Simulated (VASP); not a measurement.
# HfOs (Pm-3m) in VASP: settings compared

HfOs is run at these levels: LDA, r2SCAN; tasks: single point, relaxation of cell and atoms.

Everything below comes from runs of VASP 6.6.1. Logs are shortened: lines on timing, memory, paths and dates and some standing lists are left out, and cuts for length are marked.

### Step 1. The cell of the first run

It takes space group Pm-3m (No. 221, cubic). The conventional cell has a = 3.202 Å, b = 3.202 Å, c = 3.202 Å, α = 90.00°, β = 90.00°, γ = 90.00°. Within 3.7 Å of Hf (site symmetry m-3m) lie 8 Os at 2.77 Å and 6 Hf at 3.20 Å. Os (site symmetry m-3m) has 8 Hf at 2.77 Å and 6 Os at 3.20 Å within 3.7 Å.

### Step 2. Single point, LDA

Contents of INCAR:

```
SYSTEM = HfOs
PREC = Accurate
ENCUT = 520
EDIFF = 1E-6
ISMEAR = -1
SIGMA = 0.1
LREAL = .FALSE.
LASPH = .TRUE.
NELM = 60
ALGO = Normal
ISIF = 2
LWAVE = .FALSE.
LCHARG = .FALSE.
NBANDS = 16
```

Contents of KPOINTS:

```
regular mesh
0
G
  7 7 7
  0 0 0
```

Contents of POSCAR:

```
HfOs
1.0
    3.2022875007      0.0000000000      0.0000000000
    0.0000000000      3.2022875007      0.0000000000
    0.0000000000      0.0000000000      3.2022875007
Hf Os
1 1
Direct
    0.0000000000      0.0000000000      0.0000000000
    0.5000000000      0.5000000000      0.5000000000
```

Potentials or basis: VASP PAW LDA potentials, release 64 (Hf_pv, Os).

On the command line:

```bash
$ cat potpaw_LDA.64/Hf_pv/POTCAR potpaw_LDA.64/Os/POTCAR > POTCAR
$ mpirun -np 1 vasp_std > vasp.out
```

OUTCAR:

```text
SYSTEM = HfOs
   PREC = Accurate
   ENCUT = 520
   EDIFF = 1E-6
   ISMEAR = -1
   LREAL = .FALSE.
   LASPH = .TRUE.
   NELM = 60
   ISIF = 2

 ion  position               nearest neighbor table
   1  0.000  0.000  0.000-   2 2.77   2 2.77   2 2.77   2 2.77   2 2.77   2 2.77   2 2.77   2 2.77

   2  0.500  0.500  0.500-   1 2.77   1 2.77   1 2.77   1 2.77   1 2.77   1 2.77   1 2.77   1 2.77

  LATTYP: Found a simple cubic cell.
 ALAT       =     3.2022875007

  Lattice vectors:

 A1 = (   3.2022875007,   0.0000000000,   0.0000000000)
 A2 = (   0.0000000000,   3.2022875007,   0.0000000000)
 A3 = (   0.0000000000,   0.0000000000,   3.2022875007)

Analysis of symmetry for initial positions (statically):
=====================================================================
 Subroutine PRICEL returns:
 Original cell was already a primitive cell.

 Routine SETGRP: Setting up the symmetry group for a
 simple cubic supercell.

 Subroutine GETGRP returns: Found 48 space group operations
 (whereof 48 operations were pure point group operations)
 out of a pool of 48 trial point group operations.

The static configuration has the point symmetry O_h .

Analysis of symmetry for dynamics (positions and initial velocities):
=====================================================================
 Subroutine PRICEL returns:
 Original cell was already a primitive cell.

 Routine SETGRP: Setting up the symmetry group for a
 simple cubic supercell.

 Subroutine GETGRP returns: Found 48 space group operations
 (whereof 48 operations were pure point group operations)
 out of a pool of 48 trial point group operations.

The dynamic configuration has the point symmetry O_h .

 Subroutine INISYM returns: Found 48 space group operations
 (whereof 48 operations are pure point group operations),
 and found     1 'primitive' translations

----------------------------------------------------------------------------------------

                                     Primitive cell

  volume of cell :      32.8383

  direct lattice vectors                    reciprocal lattice vectors
     3.202287501  0.000000000  0.000000000     0.312276771  0.000000000  0.000000000
     0.000000000  3.202287501  0.000000000     0.000000000  0.312276771  0.000000000
     0.000000000  0.000000000  3.202287501     0.000000000  0.000000000  0.312276771

  length of vectors
     3.202287501  3.202287501  3.202287501     0.312276771  0.312276771  0.312276771

  position of ions in fractional coordinates (direct lattice)
     0.000000000  0.000000000  0.000000000
     0.500000000  0.500000000  0.500000000

  ion indices of the primitive-cell ions
   primitive index   ion index
                 1           1
                 2           2

----------------------------------------------------------------------------------------

 KPOINTS: regular mesh

Automatic generation of k-mesh.
 Grid dimensions read from file:
 generate k-points for:    7    7    7

 Generating k-lattice:

  Cartesian coordinates                     Fractional coordinates (reciprocal lattice)
     0.044610967  0.000000000  0.000000000     0.142857143  0.000000000  0.000000000
     0.000000000  0.044610967  0.000000000     0.000000000  0.142857143  0.000000000
     0.000000000  0.000000000  0.044610967     0.000000000  0.000000000  0.142857143

  Length of vectors
     0.044610967  0.044610967  0.044610967

  Shift w.r.t. Gamma in fractional coordinates (k-lattice)
     0.000000000  0.000000000  0.000000000

 Subroutine IBZKPT returns following result:
 ===========================================

 Found     20 irreducible k-points:

 Following reciprocal coordinates:
            Coordinates               Weight
  0.000000  0.000000  0.000000      1.000000
  0.142857  0.000000  0.000000      6.000000
  0.285714  0.000000  0.000000      6.000000
  0.428571  0.000000  0.000000      6.000000
  0.142857  0.142857  0.000000     12.000000
  0.285714  0.142857  0.000000     24.000000
[... 12 lines left out ...]
  0.428571  0.428571  0.285714     24.000000
  0.428571  0.428571  0.428571      8.000000
   k-points           NKPTS =     20   k-points in BZ     NKDIM =     20   number of bands    NBANDS=     16
   number of dos      NEDOS =    301   number of ions     NIONS =      2
   total plane-waves  NPLWV =  13824
   dimension x,y,z NGX =    24 NGY =   24 NGZ =   24
   dimension x,y,z NGXF=    48 NGYF=   48 NGZF=   48
   ions per type =               1   1
   NGX,Y,Z   is equivalent  to a cutoff of  12.46, 12.46, 12.46 a.u.
   NGXF,Y,Z  is equivalent  to a cutoff of  24.92, 24.92, 24.92 a.u.
 SYSTEM =  HfOs
   PREC   = accura    normal or accurate (medium, high low for compatibility)
   ISTART =      0    job   : 0-new  1-cont  2-samecut
   ICHARG =      2    charge: 1-file 2-atom 10-const
   ISPIN  =      1    spin polarized calculation?
   LNONCOLLINEAR =      F non collinear calculations
   LSORBIT =      F    spin-orbit coupling
   LASPH  =      T    aspherical Exc in radial PAW
   ENCUT  =  520.0 eV  38.22 Ry    6.18 a.u.   5.95  5.95  5.95*2*pi/ulx,y,z
   NELM   =     60;   NELMIN=  2; NELMDL= -5     # of ELM steps
   EDIFF  = 0.1E-05   stopping-criterion for ELM
   LREAL  =      F    real-space projection
   EDIFFG = 0.1E-04   stopping-criterion for IOM
   NSW    =      0    number of steps for IOM
   IBRION =     -1    ionic relax: 0-MD 1-quasi-New 2-CG
   NFREE  =      0    steps in history (QN), initial steepest desc. (CG)
   ISIF   =      2    stress and relaxation
   ISYM   =      2    0-nonsym 1-usesym 2-fastsym
   POTIM  = 0.5000    time-step for ionic-motion
   TEBEG  =    0.0;   TEEND  =   0.0 temperature during run
   PSTRESS=    0.0 pullay stress
   NELECT =      18.0000    total number of electrons
   NUPDOWN=      -1.0000    fix difference up-down
   EMIN   =  10.00;   EMAX   =-10.00  energy-range for DOS
   EFERMI =   0.00;   METHOD = LEGACY
   ISMEAR =    -1;   SIGMA  =   0.10  broadening in eV -4-tet -1-fermi 0-gaus
   EFERMI_NEDOS =   21; number of points for ismear=-14 and -15
   IALGO  =     38    algorithm
   IMIX   =      4    mixing-type and parameters
     AMIX     =   0.40;   BMIX     =  1.00
     AMIX_MAG =   1.60;   BMIX_MAG =  1.00
  volume/ion in A,a.u.               =      16.42       110.80
  Fermi-wavevector in a.u.,A,eV,Ry     =   1.339796  2.531847 24.423183  1.795053
  Thomas-Fermi vector in A             =   2.468160
   LORBIT       =      0    0 simple, 1 ext, 2 COOP (PROOUT), +10 PAW based schemes
   GGA     = CA    functional components
   LHFCALC =     F    Hartree Fock is set to
   AEXX    =    0.0000 exact exchange contribution
   IVDW    =     0    specifies the selected vdW correction
   LEPSILON=     F    determine dielectric tensor
   LRPA    =     F    only Hartree local field effects (RPA)
 non-spin polarized calculation
  energy-cutoff  :      520.00
  volume of cell :       32.84
 maximum number of plane-waves:       903
 NGX is ok and might be reduce to    24
   NGX = 11   NGY = 11   NGZ = 11

 number of electron      17.9999999 magnetization

 Free energy of the ion-electron system (eV)
  ---------------------------------------------------
  ext. energy  EPLUGINS =         0.00000000
  ---------------------------------------------------
  free energy    TOTEN  =       -24.79085171 eV

  energy without entropy =      -24.78063819  energy(sigma->0) =      -24.78574495

 E-fermi :   7.1909     XC(G=0): -13.1087

 val. band max:        7.1825633868   @ k =   0.4286   0.4286   0.0000
 cond. band min:       7.5201470398   @ k =   0.4286   0.1429   0.0000
 fundamental gap:      0.3375836530
 Fermi energy:         7.1908683879

 k-point     1 :       0.0000    0.0000    0.0000
  band No.  band energies     occupation
      1     -22.7784      2.00000
      2     -22.7784      2.00000
      3     -22.7784      2.00000
      4      -1.7499      2.00000
      5       1.8047      2.00000
      6       1.8047      2.00000
[... 8 lines left out ...]
     15      15.8031      0.00000
     16      15.8031      0.00000

 k-point     2 :       0.1429    0.0000    0.0000
  band No.  band energies     occupation
      1     -22.8696      2.00000
      2     -22.7753      2.00000
      3     -22.7753      2.00000
      4      -1.2644      2.00000
      5       2.0280      2.00000
      6       2.1663      2.00000
[... 8 lines left out ...]
     15      14.3883      0.00000
     16      18.0646      0.00000

 k-point     3 :       0.2857    0.0000    0.0000
  band No.  band energies     occupation
      1     -23.0688      2.00000
      2     -22.7681      2.00000
      3     -22.7681      2.00000
      4       0.0572      2.00000
      5       2.6571      2.00000
      6       2.9446      2.00000
[... 8 lines left out ...]
     15      12.9236      0.00000
     16      19.5317      0.00000

 k-point     4 :       0.4286    0.0000    0.0000
  band No.  band energies     occupation
      1     -23.2232      2.00000
      2     -22.7625      2.00000
      3     -22.7625      2.00000
      4       1.7779      2.00000
      5       3.1388      2.00000
      6       3.4520      2.00000
[... 8 lines left out ...]
     15      13.4579      0.00000
     16      19.5314      0.00000

 k-point     5 :       0.1429    0.1429    0.0000
  band No.  band energies     occupation
      1     -22.8762      2.00000
      2     -22.8503      2.00000
      3     -22.7710      2.00000
      4      -0.8203      2.00000
      5       2.2734      2.00000
      6       2.4804      2.00000
[... 8 lines left out ...]
     15      15.6312      0.00000
     16      17.1315      0.00000

 k-point     6 :       0.2857    0.1429    0.0000
  band No.  band energies     occupation
      1     -23.0569      2.00000
      2     -22.8478      2.00000
      3     -22.7613      2.00000
      4       0.3587      2.00000
      5       2.7595      2.00000
      6       3.2827      2.00000
[... 8 lines left out ...]
     15      13.9700      0.00000
     16      19.3547      0.00000

 k-point     7 :       0.4286    0.1429    0.0000
  band No.  band energies     occupation
      1     -23.2053      2.00000
      2     -22.8375      2.00000
      3     -22.7536      2.00000
      4       1.8141      2.00000
      5       2.9345      2.00000
      6       3.7547      2.00000
[... 8 lines left out ...]
     15      13.6385      0.00000
     16      19.5257      0.00000

 k-point     8 :       0.2857    0.2857    0.0000
  band No.  band energies     occupation
      1     -23.0458      2.00000
      2     -23.0069      2.00000
      3     -22.7460      2.00000
      4       1.0188      2.00000
      5       2.6661      2.00000
      6       4.3383      2.00000
[... 8 lines left out ...]
     15      14.6742      0.00000
     16      18.0281      0.00000

 k-point     9 :       0.4286    0.2857    0.0000
  band No.  band energies     occupation
      1     -23.1650      2.00000
      2     -23.0024      2.00000
      3     -22.7336      2.00000
      4       1.6181      2.00000
      5       2.2665      2.00000
      6       4.3621      2.00000
[... 8 lines left out ...]
     15      13.8797      0.00000
     16      18.9685      0.00000
[... 96 lines left out ...]
 k-point    15 :       0.4286    0.2857    0.1429
  band No.  band energies     occupation
      1     -23.1568      2.00000
      2     -22.9983      2.00000
      3     -22.8131      2.00000
      4       2.0550      2.00000
      5       2.6105      2.00000
      6       4.2288      2.00000
[... 8 lines left out ...]
     15      15.2666      0.00000
     16      18.3432      0.00000

 k-point    16 :       0.4286    0.4286    0.1429
  band No.  band energies     occupation
      1     -23.1323      2.00000
      2     -23.1268      2.00000
      3     -22.7997      2.00000
      4       1.8646      2.00000
      5       2.1657      2.00000
      6       3.9132      2.00000
[... 8 lines left out ...]
     15      15.3040      0.00000
     16      17.6541      0.00000

 k-point    17 :       0.2857    0.2857    0.2857
  band No.  band energies     occupation
      1     -23.0058      2.00000
      2     -22.9998      2.00000
      3     -22.9998      2.00000
      4       2.5373      2.00000
      5       3.5564      2.00000
      6       4.2108      2.00000
[... 8 lines left out ...]
     15      16.5314      0.00000
     16      19.2794      0.00000

 k-point    18 :       0.4286    0.2857    0.2857
  band No.  band energies     occupation
      1     -23.1387      2.00000
      2     -22.9958      2.00000
      3     -22.9804      2.00000
      4       2.9428      2.00000
      5       3.0640      2.00000
      6       4.1673      2.00000
[... 8 lines left out ...]
     15      16.6105      0.00000
     16      16.9627      0.00000

 k-point    19 :       0.4286    0.4286    0.2857
  band No.  band energies     occupation
      1     -23.1250      2.00000
      2     -23.1240      2.00000
      3     -22.9798      2.00000
      4       3.0478      2.00000
      5       3.1916      2.00000
      6       3.9225      2.00000
[... 8 lines left out ...]
     15      16.0461      0.00000
     16      17.2118      0.00000

 k-point    20 :       0.4286    0.4286    0.4286
  band No.  band energies     occupation
      1     -23.1218      2.00000
      2     -23.1218      2.00000
      3     -23.1174      2.00000
      4       3.6550      2.00000
      5       4.0980      2.00000
      6       4.0980      2.00000
[... 8 lines left out ...]
     15      16.2919      0.00000
     16      18.3185      0.00000

------------------------ aborting loop because EDIFF is reached ----------------------------------------

  FORCE on cell =-STRESS in cart. coord.  units (eV):
  Direction    XX          YY          ZZ          XY          YZ          ZX
  --------------------------------------------------------------------------------------
  -------------------------------------------------------------------------------------
  Total       -0.0497654     -0.0497654     -0.0497654      0.0000000      0.0000000     -0.0000000
  in kB       -2.4280467     -2.4280467     -2.4280467      0.0000000      0.0000000     -0.0000000
  external PRESSURE =      -2.4280467 kB  Pullay stress =       0.0000000 kB

 VOLUME and BASIS-vectors are now :
 -----------------------------------------------------------------------------
  energy-cutoff  :      520.00
  volume of cell :       32.84
      direct lattice vectors                 reciprocal lattice vectors
     3.202287501  0.000000000  0.000000000     0.312276771  0.000000000  0.000000000
     0.000000000  3.202287501  0.000000000     0.000000000  0.312276771  0.000000000
     0.000000000  0.000000000  3.202287501     0.000000000  0.000000000  0.312276771

 POSITION                                       TOTAL-FORCE (eV/Angst)
 -----------------------------------------------------------------------------------
      0.00000      0.00000      0.00000         0.000000      0.000000      0.000000
      1.60114      1.60114      1.60114         0.000000      0.000000      0.000000
 -----------------------------------------------------------------------------------
    total drift:                                0.000000      0.000000     -0.000000

  FREE ENERGIE OF THE ION-ELECTRON SYSTEM (eV)
  ---------------------------------------------------
  free  energy   TOTEN  =       -24.7908517073 eV

  energy  without entropy=      -24.7806381920  energy(sigma->0) =      -24.78574495
```

Run time: 10 s. Hardware: 1 thread of Intel Xeon 8259CL, shared host; peak memory 0.13 GiB.

What came out:

* Free energy: -24.7909 eV
* Pressure: -0.2 GPa
* Band gap on the k mesh: zero (band 9 reaches 7.18 eV, above the bottom of band 10 at 6.64 eV)

Caveat: spin-orbit coupling is left out, which moves the levels of the heavy elements.

(Continued in part 2 of 2.)
